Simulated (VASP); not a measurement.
# SrB6 (Pm-3m) in VASP: notebook, part 2 of 2

VASP 6.6.1. The steps go on from the part before.

## 4. Single point, r2SCAN (11.55 Å³/atom)

This run uses another cell than the first one, of 11.55 Å³/atom.

Input file POSCAR:

```
SrB6
1.0
    4.3238180602      0.0000000000      0.0000000000
    0.0000000000      4.3238180602      0.0000000000
    0.0000000000      0.0000000000      4.3238180602
Sr B
1 6
Direct
    0.0000000000      0.0000000000      0.0000000000
    0.5000000000      0.5000000000      0.2058365211
    0.5000000000      0.5000000000      0.7941634789
    0.2058365211      0.5000000000      0.5000000000
    0.7941634789      0.5000000000      0.5000000000
    0.5000000000      0.2058365211      0.5000000000
    0.5000000000      0.7941634789      0.5000000000
```

Input file INCAR.step1:

```
SYSTEM = SrB6
PREC = Accurate ; ENCUT = 520
ISMEAR = 0 ; SIGMA = 0.1
LREAL = .False. ; LASPH = .True.
NELM = 100 ; NBANDS = 23
GGA = PE ; ALGO = Normal
EDIFF = 1E-4 ; LWAVE = .True.
LCHARG = .False.
```

Input file INCAR.step2:

```
SYSTEM = SrB6
PREC = Accurate ; ENCUT = 520
EDIFF = 1E-7 ; ISMEAR = 0
SIGMA = 0.1 ; LREAL = .False.
LASPH = .True. ; NELM = 100
ALGO = Normal ; ISIF = 2
LWAVE = .False. ; LCHARG = .False.
METAGGA = R2SCAN ; LMIXTAU = .True.
NBANDS = 23 ; ISTART = 1
```

Input file KPOINTS:

```
regular mesh
0
Gamma
  8 8 8
  0 0 0
```

Potentials or basis: VASP PAW PBE potentials, release 64 (Sr_sv, B).

Started as:

```bash
$ cat potpaw_PBE.64/Sr_sv/POTCAR potpaw_PBE.64/B/POTCAR > POTCAR
$ cp INCAR.step1 INCAR
$ mpirun -np 1 vasp_std > vasp.out
$ cp INCAR.step2 INCAR
$ mpirun -np 1 vasp_std > vasp.out
```

OUTCAR:

```text
SYSTEM = SrB6
   PREC = Accurate
   ENCUT = 520
   EDIFF = 1E-7
   ISMEAR = 0
   LREAL = .False.
   LASPH = .True.
   NELM = 100
   ISIF = 2
   METAGGA = R2SCAN
   ISTART = 1

 ion  position               nearest neighbor table
   1  0.000  0.000  0.000-   2 3.18   3 3.18   4 3.18   5 3.18   6 3.18   7 3.18   4 3.18   5 3.18
                             6 3.18   7 3.18   2 3.18   3 3.18   4 3.18   5 3.18   4 3.18   5 3.18
   2  0.500  0.500  0.206-   3 1.78   4 1.80   5 1.80   6 1.80   7 1.80   1 3.18   1 3.18   1 3.18
                             1 3.18
   3  0.500  0.500  0.794-   2 1.78   4 1.80   5 1.80   6 1.80   7 1.80   1 3.18   1 3.18   1 3.18
                             1 3.18
   4  0.206  0.500  0.500-   5 1.78   3 1.80   2 1.80   6 1.80   7 1.80   1 3.18   1 3.18   1 3.18
[... 841 lines left out ...]
  in kB     -119.8028207   -119.8028207   -119.8028207      0.0000000     -0.0000000      0.0000000
  external PRESSURE =    -119.8028207 kB  Pullay stress =       0.0000000 kB

 VOLUME and BASIS-vectors are now :
 -----------------------------------------------------------------------------
  energy-cutoff  :      520.00
  volume of cell :       80.84
      direct lattice vectors                 reciprocal lattice vectors
     4.323818060  0.000000000  0.000000000     0.231277076  0.000000000  0.000000000
     0.000000000  4.323818060  0.000000000     0.000000000  0.231277076  0.000000000
     0.000000000  0.000000000  4.323818060     0.000000000  0.000000000  0.231277076

 POSITION                                       TOTAL-FORCE (eV/Angst)
 -----------------------------------------------------------------------------------
      0.00000      0.00000      0.00000         0.000000      0.000000     -0.000000
      2.16191      2.16191      0.89000        -0.000000     -0.000000     -0.013696
      2.16191      2.16191      3.43382        -0.000000      0.000000      0.013696
      0.89000      2.16191      2.16191        -0.013696     -0.000000     -0.000000
      3.43382      2.16191      2.16191         0.013696      0.000000     -0.000000
      2.16191      0.89000      2.16191         0.000000     -0.013696     -0.000000
      2.16191      3.43382      2.16191        -0.000000      0.013696     -0.000000
 -----------------------------------------------------------------------------------
    total drift:                                0.000000     -0.000000     -0.000000

  FREE ENERGIE OF THE ION-ELECTRON SYSTEM (eV)
  ---------------------------------------------------
  free  energy   TOTEN  =       -62.5599147110 eV

  energy  without entropy=      -62.5598466323  energy(sigma->0) =      -62.55988067
```

OUTCAR.step1:

```text
SYSTEM = SrB6
   PREC = Accurate
   ENCUT = 520
   ISMEAR = 0
   LREAL = .False.
   LASPH = .True.
   NELM = 100
[... 870 lines left out ...]
      3.43382      2.16191      2.16191         0.082605      0.000000      0.000000
      2.16191      0.89000      2.16191        -0.000000     -0.082605      0.000000
      2.16191      3.43382      2.16191         0.000000      0.082605     -0.000000
 -----------------------------------------------------------------------------------
    total drift:                                0.000000     -0.000000     -0.000000

  FREE ENERGIE OF THE ION-ELECTRON SYSTEM (eV)
  ---------------------------------------------------
  free  energy   TOTEN  =       -44.7679791125 eV

  energy  without entropy=      -44.7677530422  energy(sigma->0) =      -44.76786608
```

OSZICAR.step1:

```text
N       E                     dE             d eps       ncg     rms          rms(c)
DAV:   1     0.847240872225E+02    0.84724E+02   -0.13303E+04  1610   0.112E+03
DAV:   2    -0.436658271375E+02   -0.12839E+03   -0.12215E+03  2093   0.220E+02
DAV:   3    -0.488205556880E+02   -0.51547E+01   -0.51293E+01  2620   0.381E+01
DAV:   4    -0.488824410556E+02   -0.61885E-01   -0.61825E-01  2283   0.349E+00
DAV:   5    -0.488834245453E+02   -0.98349E-03   -0.98344E-03  2382   0.366E-01    0.115E+01
DAV:   6    -0.454192895665E+02    0.34641E+01   -0.40794E+00  2016   0.101E+01    0.806E+00
DAV:   7    -0.447644796252E+02    0.65481E+00   -0.35722E+00  2217   0.846E+00    0.527E+00
DAV:   8    -0.447770214769E+02   -0.12542E-01   -0.56697E-01  1939   0.361E+00    0.178E+00
DAV:   9    -0.447730854571E+02    0.39360E-02   -0.12036E-01  2129   0.162E+00    0.113E+00
DAV:  10    -0.447680332428E+02    0.50522E-02   -0.18318E-02  2068   0.669E-01    0.237E-01
DAV:  11    -0.447679809262E+02    0.52317E-04   -0.26823E-03  2283   0.242E-01    0.898E-02
DAV:  12    -0.447679791125E+02    0.18137E-05   -0.21431E-04  1694   0.720E-02
   1 F= -.44767979E+02 E0= -.44767866E+02  d E =-.226070E-03
```

It took 56 s on 1 thread of Intel Xeon 6975P-C (Granite Rapids), shared host; peak memory 0.22 GiB.

Results:

| Property | Result |
| --- | --- |
| Free energy | -62.5599 eV |
| Pressure | -12.0 GPa |
| Largest force | 0.014 eV/Å |
| Band gap on the k mesh | 0.31 eV |

Forces in eV/Å, atoms in the order of the input:
```
Sr   0.000  0.000  0.000
B    0.000  0.000 -0.014
B    0.000  0.000  0.014
B   -0.014  0.000  0.000
B    0.014  0.000  0.000
B    0.000 -0.014  0.000
B    0.000  0.014  0.000
```

Caveat: the cell stands under tension; the PAW data sets were made with another functional, which shifts forces and pressure a little. A k mesh can miss the band edges.

## 5. Overview

```tsv
cell	gap on the mesh (eV)	pressure (GPa)	largest force (eV/Å)
a = 4.230 Å, 7 atoms	0.09	-4.0	0.02
a = 4.271 Å, 7 atoms	0.19	-7.7	0.02
a = 4.324 Å, 7 atoms	0.31	-12.0	0.01
```

Alike in all rows: task single point; level r2SCAN; potentials or basis VASP PAW PBE potentials, release 64 (Sr_sv, B); no spin polarisation; k mesh 8 × 8 × 8; cutoff (eV) 520; smearing gaussian 0.1 eV.

Caveats: the cell stands under tension; the PAW data sets were made with another functional, which shifts forces and pressure a little.

Total energies depend on the potentials used, so only differences within one code and one set of settings carry meaning.
